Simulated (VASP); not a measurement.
**From an unnamed-code input to VASP: RbMgF₃ (strained database structure)**

Unnamed-code input

```yaml
crystal:
  lattice:
    - [4.0265010892, 0.0, 0.0]
    - [0.0, 4.0265010892, 0.0]
    - [0.0, 0.0, 4.0593820841]
  atoms:
    - { symbol: Rb, position: [0.0, 0.0, 0.0] }
    - { symbol: Mg, position: [0.5, 0.5, 0.5] }
    - { symbol: F, position: [0.0, 0.5, 0.5] }
    - { symbol: F, position: [0.5, 0.0, 0.5] }
    - { symbol: F, position: [0.5, 0.5, 0.0] }
kpoints:
  mp_grid: { grid: [6, 6, 6] }
  band_path:
    path: [[0.0, 0.0, 0.0], [0.0, 0.5, 0.0], [0.5, 0.5, 0.0], [0.5, 0.5, 0.5]]
    npoints: 1
hamiltonian:
  xc: r2scan
scf:
  occupations: { method: fixed }
  n_extra_bands: 5
output:
  forces: true
  stress: true
  eigenvalues: true
```

Task: Which VASP files do the same job?

Result: 

INCAR

```
EDIFF = 1E-7
IBRION = -1
NBANDS = 24
METAGGA = R2SCAN
NELM = 120
LASPH = .TRUE.
NSW = 0
SIGMA = 0.01
LELF = .TRUE.
LCHARG = .TRUE.
LWAVE = .FALSE.
LREAL = .FALSE.
PREC = Accurate
ISIF = 2
ALGO = Normal
ENCUT = 520
ISMEAR = 0
```

KPOINTS

```
KPOINTS created by Atomic Simulation Environment
0
Gamma
6 6 6
0 0 0
```

KPOINTS_OPT

```
special points
4
Reciprocal
0.0000000000 0.0000000000 0.0000000000 1
0.0000000000 0.5000000000 0.0000000000 1
0.5000000000 0.5000000000 0.0000000000 1
0.5000000000 0.5000000000 0.5000000000 1
```

POSCAR

```
Rb Mg F
 1.0000000000000000
     4.0265010891999999    0.0000000000000000    0.0000000000000000
     0.0000000000000000    4.0265010891999999    0.0000000000000000
     0.0000000000000000    0.0000000000000000    4.0593820841000001
 Rb  Mg  F
   1   1   3
Cartesian
  0.0000000000000000  0.0000000000000000  0.0000000000000000
  2.0132505446000000  2.0132505446000000  2.0296910420500001
  0.0000000000000000  2.0132505446000000  2.0296910420500001
  2.0132505446000000  0.0000000000000000  2.0296910420500001
  2.0132505446000000  2.0132505446000000  0.0000000000000000
```

VASP ran with the recommended PBE PAW datasets (32 valence electrons in the cell). Other inputs would serve too.

```csv
,unnamed code,VASP
gap between bands v and c,8.46 eV,8.43 eV
least direct gap,8.61 eV,8.59 eV
pressure,1.3 GPa,0.8 GPa
```

Each program uses its own PAW datasets. VASP's cell holds 32 valence electrons and the unnamed code's 40. The unnamed code's stress includes a Pulay correction; VASP's doesn't.

Run time: the r2SCAN single point behind this (5 atoms in its input) needed 2.5 min of wall time on one MPI rank of Intel Xeon Platinum 8488C. Launch command: `mpirun -np 1 vasp_std`. The host was shared with other jobs, which can slow a run.
